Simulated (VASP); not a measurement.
# MnSe (F-43m) in VASP: single point with LDA+U

Aim: the single point of MnSe with LDA+U.

All numbers are computed with VASP 6.6.1; they aren't measurements. Logs are shortened: lines on timing, memory, paths and dates and some standing lists are left out, and cuts for length are marked.

### 1 The cell of the first run

It takes space group F-43m (No. 216, cubic). Conventional cell: a = 5.822 Å, b = 5.822 Å, c = 5.822 Å, α = 90.00°, β = 90.00°, γ = 90.00°. Se (site symmetry -43m) has 4 Mn at 2.52 Å within 3.3 Å. Mn (site symmetry -43m) has 4 Se at 2.52 Å within 3.3 Å.

### 2 Single point, LDA+U, non-collinear spin, typed start, spin-orbit coupling

INCAR

```
SYSTEM = MnSe
ALGO = Normal
EDIFF = 1E-6
ENCUT = 520
GGA_COMPAT = .False.
ISIF = 2
ISMEAR = 1
LASPH = .True.
LCHARG = .False.
LDAU = .True.
LDAUJ = 0 0
LDAUL = -1 2
LDAUPRINT = 1
LDAUTYPE = 2
LDAUU = 0 2
LMAXMIX = 4
LNONCOLLINEAR = .True.
LORBIT = 11
LORBMOM = .True.
LREAL = .False.
LSORBIT = .True.
LWAVE = .False.
MAGMOM = 0 0 0 2.828 2.828 0
NBANDS = 31
NELM = 150
PREC = Accurate
SIGMA = 0.05
```

KPOINTS

```
k-points
0
Gamma
  6 6 6
  0 0 0
```

POSCAR

```
MnSe
1.0
   -0.0000096393      2.9112269994      2.9112384747
    2.9112269994     -0.0000096393      2.9112384747
    2.9112173601      2.9112173601      0.0000000000
Se Mn
1 1
Direct
    0.7499943855      0.7499943855      0.7500056145
    0.0000056145      0.0000056145     -0.0000056145
```

Potentials or basis: VASP PAW LDA potentials, release 64 (Se, Mn_pv).

Started as:

```console
> cat potpaw_LDA.64/Se/POTCAR potpaw_LDA.64/Mn_pv/POTCAR > POTCAR
> mpirun -np 1 vasp_ncl > vasp.out
```

OUTCAR:

```text
SYSTEM = MnSe
   EDIFF = 1E-6
   ENCUT = 520
   ISIF = 2
   ISMEAR = 1
   LASPH = .True.
   LNONCOLLINEAR = .True.
   LORBIT = 11
   LREAL = .False.
   LSORBIT = .True.
   NELM = 150
   PREC = Accurate

 ion  position               nearest neighbor table
   1  0.750  0.750  0.750-   2 2.52   2 2.52   2 2.52   2 2.52
   2  0.000  0.000  1.000-   1 2.52   1 2.52   1 2.52   1 2.52

  LATTYP: Found a face centered cubic cell.
 ALAT       =     5.8224654741

  Lattice vectors:

 A1 = (  -0.0000096393,   2.9112269994,   2.9112384747)
 A2 = (   2.9112269994,  -0.0000096393,   2.9112384747)
 A3 = (   2.9112173601,   2.9112173601,   0.0000000000)

Analysis of symmetry for initial positions (statically):
=====================================================================
 Subroutine PRICEL returns:
 Original cell was already a primitive cell.

 Routine SETGRP: Setting up the symmetry group for a
 face centered cubic supercell.

 Subroutine GETGRP returns: Found  4 space group operations
 (whereof  4 operations were pure point group operations)
 out of a pool of 48 trial point group operations.

The static configuration has the point symmetry C_2v.

Analysis of symmetry for dynamics (positions and initial velocities):
=====================================================================
 Subroutine PRICEL returns:
 Original cell was already a primitive cell.

 Routine SETGRP: Setting up the symmetry group for a
 face centered cubic supercell.

 Subroutine GETGRP returns: Found  4 space group operations
 (whereof  4 operations were pure point group operations)
 out of a pool of 48 trial point group operations.

The dynamic configuration has the point symmetry C_2v.

Analysis of structural, dynamic, and magnetic symmetry:
=====================================================================
 Subroutine PRICEL returns:
 Original cell was already a primitive cell.

 Routine SETGRP: Setting up the symmetry group for a
 face centered cubic supercell.

 Subroutine GETGRP returns: Found  2 space group operations
 (whereof  2 operations were pure point group operations)
 out of a pool of 48 trial point group operations.

The overall configuration has the point symmetry C_1h.

 Subroutine INISYM returns: Found  2 space group operations
 (whereof  2 operations are pure point group operations),
 and found     1 'primitive' translations

----------------------------------------------------------------------------------------

                                     Primitive cell

  volume of cell :      49.3469

  direct lattice vectors                    reciprocal lattice vectors
    -0.000009639  2.911226999  2.911238475    -0.171748319  0.171748319  0.171748211
     2.911226999 -0.000009639  2.911238475     0.171748319 -0.171748319  0.171748211
     2.911217360  2.911217360  0.000000000     0.171749457  0.171749457 -0.171748211

  length of vectors
     4.117104820  4.117104820  4.117083074     0.297476753  0.297476753  0.297478066

  position of ions in fractional coordinates (direct lattice)
     0.749994386  0.749994386  0.750005614
     0.000005614  0.000005614  0.999994386

  ion indices of the primitive-cell ions
   primitive index   ion index
                 1           1
                 2           2

----------------------------------------------------------------------------------------

 KPOINTS: k-points

Automatic generation of k-mesh.
 Grid dimensions read from file:
 generate k-points for:    6    6    6

 Generating k-lattice:

  Cartesian coordinates                     Fractional coordinates (reciprocal lattice)
[... 151 lines left out ...]
  o =  0.9277  v = -0.0032  0.4995  0.0085  0.4995  0.0000  0.0023  0.3517 -0.0060  0.3546  0.0224      0.0000 -0.0021 -0.0000  0.0021 -0.0316  0.0023  0.3546 -0.0060  0.3517 -0.0224

 number of electron      19.0000010 magnetization       3.5279479      3.5279479      0.0000000

 Free energy of the ion-electron system (eV)
  ---------------------------------------------------
  ext. energy  EPLUGINS =         0.00000000
  ---------------------------------------------------
  free energy    TOTEN  =       -13.28373256 eV

  energy without entropy =      -13.28369741  energy(sigma->0) =      -13.28372084

 E-fermi :   3.8189     XC(G=0):  -9.4823

 val. band max:        3.7636659834   @ k =   0.0000   0.0000   0.0000
 cond. band min:       3.8284797593   @ k =   0.0000   0.5000   0.5000
 fundamental gap:      0.0648137758
 Fermi energy:         3.8188766452

 k-point     1 :       0.0000    0.0000    0.0000
  band No.  band energies     occupation
      1     -47.2360      1.00000
      2     -46.8312      1.00000
      3     -46.3248      1.00000
      4     -42.7538      1.00000
      5     -42.3535      1.00000
      6     -42.0115      1.00000
[... 805 lines left out ...]
     30      10.6332      0.00000
     31      10.7375      0.00000

 [... further k-points ...]

------------------------ aborting loop because EDIFF is reached ----------------------------------------

  FORCE on cell =-STRESS in cart. coord.  units (eV):
  Direction    XX          YY          ZZ          XY          YZ          ZX
  --------------------------------------------------------------------------------------
  -------------------------------------------------------------------------------------
  Total       -0.0192163     -0.0192163     -0.0225900      0.0049814     -0.0000009      0.0000008
  in kB       -0.6239093     -0.6239093     -0.7334440      0.1617328     -0.0000283      0.0000263
  external PRESSURE =      -0.6604209 kB  Pullay stress =       0.0000000 kB

 VOLUME and BASIS-vectors are now :
 -----------------------------------------------------------------------------
  energy-cutoff  :      520.00
  volume of cell :       49.35
      direct lattice vectors                 reciprocal lattice vectors
    -0.000009639  2.911226999  2.911238475    -0.171748319  0.171748319  0.171748211
     2.911226999 -0.000009639  2.911238475     0.171748319 -0.171748319  0.171748211
     2.911217360  2.911217360  0.000000000     0.171749457  0.171749457 -0.171748211

 POSITION                                       TOTAL-FORCE (eV/Angst)
 -----------------------------------------------------------------------------------
      4.36683      4.36683      4.36683        -0.000000      0.000000     -0.001050
      2.91122      2.91122      0.00003         0.000000     -0.000000      0.001050
 -----------------------------------------------------------------------------------
    total drift:                                0.000001     -0.000001      0.000014

  FREE ENERGIE OF THE ION-ELECTRON SYSTEM (eV)
  ---------------------------------------------------
  free  energy   TOTEN  =       -13.2837325597 eV

  energy  without entropy=      -13.2836974056  energy(sigma->0) =      -13.28372084

 orbital moment (x)

 # of ion     p       d       tot
 ----------------------------------------
  1        -0.001  -0.000  -0.001
  2        -0.001   0.007   0.006
 ----------------------------------------
           -0.002   0.007   0.005

 orbital moment (y)

 # of ion     p       d       tot
 ----------------------------------------
  1        -0.001  -0.000  -0.001
  2        -0.001   0.007   0.006
 ----------------------------------------
           -0.002   0.007   0.005

 orbital moment (z)

 # of ion     p       d       tot
 ----------------------------------------
  1         0.000  -0.000  -0.000
  2         0.000   0.000   0.000
 ----------------------------------------
            0.000  -0.000  -0.000

 Spin-Orbit-Coupling matrix elements

 Ion:    1  E_soc:     -0.0388706
 l=   1
     0.0000000    -0.0065339    -0.0063580
    -0.0065339     0.0000000    -0.0065339
    -0.0063580    -0.0065339     0.0000000
 l=   2
     0.0000000    -0.0000012     0.0000000    -0.0000012    -0.0000020
    -0.0000012     0.0000000    -0.0000019    -0.0000001    -0.0000006
     0.0000000    -0.0000019     0.0000000    -0.0000019     0.0000000
    -0.0000012    -0.0000001    -0.0000019     0.0000000    -0.0000006
    -0.0000020    -0.0000006     0.0000000    -0.0000006     0.0000000
 l=   3
     0.0000000     0.0000000     0.0000000     0.0000000     0.0000000     0.0000000     0.0000000
     0.0000000     0.0000000     0.0000000     0.0000000     0.0000000     0.0000000     0.0000000
     0.0000000     0.0000000     0.0000000     0.0000000     0.0000000     0.0000000     0.0000000
     0.0000000     0.0000000     0.0000000     0.0000000     0.0000000     0.0000000     0.0000000
     0.0000000     0.0000000     0.0000000     0.0000000     0.0000000     0.0000000     0.0000000
     0.0000000     0.0000000     0.0000000     0.0000000     0.0000000     0.0000000     0.0000000
     0.0000000     0.0000000     0.0000000     0.0000000     0.0000000     0.0000000     0.0000000

 Ion:    2  E_soc:     -0.0286961
 l=   1
     0.0000000    -0.0038154    -0.0038104
    -0.0038154     0.0000000    -0.0038154
    -0.0038104    -0.0038154     0.0000000
 l=   2
     0.0000000    -0.0001182     0.0000000    -0.0001182    -0.0011623
    -0.0001182     0.0000000    -0.0004974    -0.0001835    -0.0001649
     0.0000000    -0.0004974     0.0000000    -0.0004974     0.0000000
    -0.0001182    -0.0001835    -0.0004974     0.0000000    -0.0001649
    -0.0011623    -0.0001649     0.0000000    -0.0001649     0.0000000
 l=   3
     0.0000000     0.0000000     0.0000000     0.0000000     0.0000000     0.0000000     0.0000000
     0.0000000     0.0000000     0.0000000     0.0000000     0.0000000     0.0000000     0.0000000
     0.0000000     0.0000000     0.0000000     0.0000000     0.0000000     0.0000000     0.0000000
     0.0000000     0.0000000     0.0000000     0.0000000     0.0000000     0.0000000     0.0000000
     0.0000000     0.0000000     0.0000000     0.0000000     0.0000000     0.0000000     0.0000000
     0.0000000     0.0000000     0.0000000     0.0000000     0.0000000     0.0000000     0.0000000
     0.0000000     0.0000000     0.0000000     0.0000000     0.0000000     0.0000000     0.0000000

 total charge

# of ion       s       p       d       tot
------------------------------------------
    1        1.437   2.471   0.027   3.935
    2        0.279   6.212   4.898  11.390
--------------------------------------------------
tot          1.716   8.684   4.925  15.325

 magnetization (x)

# of ion       s       p       d       tot
------------------------------------------
    1        0.006   0.045   0.013   0.064
    2        0.033   0.043   3.058   3.133
--------------------------------------------------
tot          0.039   0.087   3.071   3.197

 magnetization (y)

# of ion       s       p       d       tot
------------------------------------------
    1        0.006   0.045   0.013   0.064
    2        0.033   0.043   3.058   3.133
--------------------------------------------------
tot          0.039   0.087   3.071   3.197

 magnetization (z)

# of ion       s       p       d       tot
------------------------------------------
    1        0.000   0.000   0.000   0.000
    2        0.000   0.000   0.000   0.000
--------------------------------------------------
tot          0.000   0.000   0.000   0.000
```

Run time: 4.7 min. Hardware: 1 thread of Intel Xeon Platinum 8259CL at 2.50GHz (Skylake/Cascade Lake), shared host; peak memory 0.44 GiB.

Results:

- Free energy: -13.2837 eV
- Pressure: -0.1 GPa
- Net moment: 4.99 μB per cell
- Valence electrons inside the program's atomic spheres: Se 3.94; Mn 11.39

Moments on the atoms (μB; x, y, z):
```
Se  0.06 0.06 0.00
Mn  3.13 3.13 0.00
```

Caveat: a cell with one magnetic atom can't hold antiferromagnetic order, which such compounds often take.
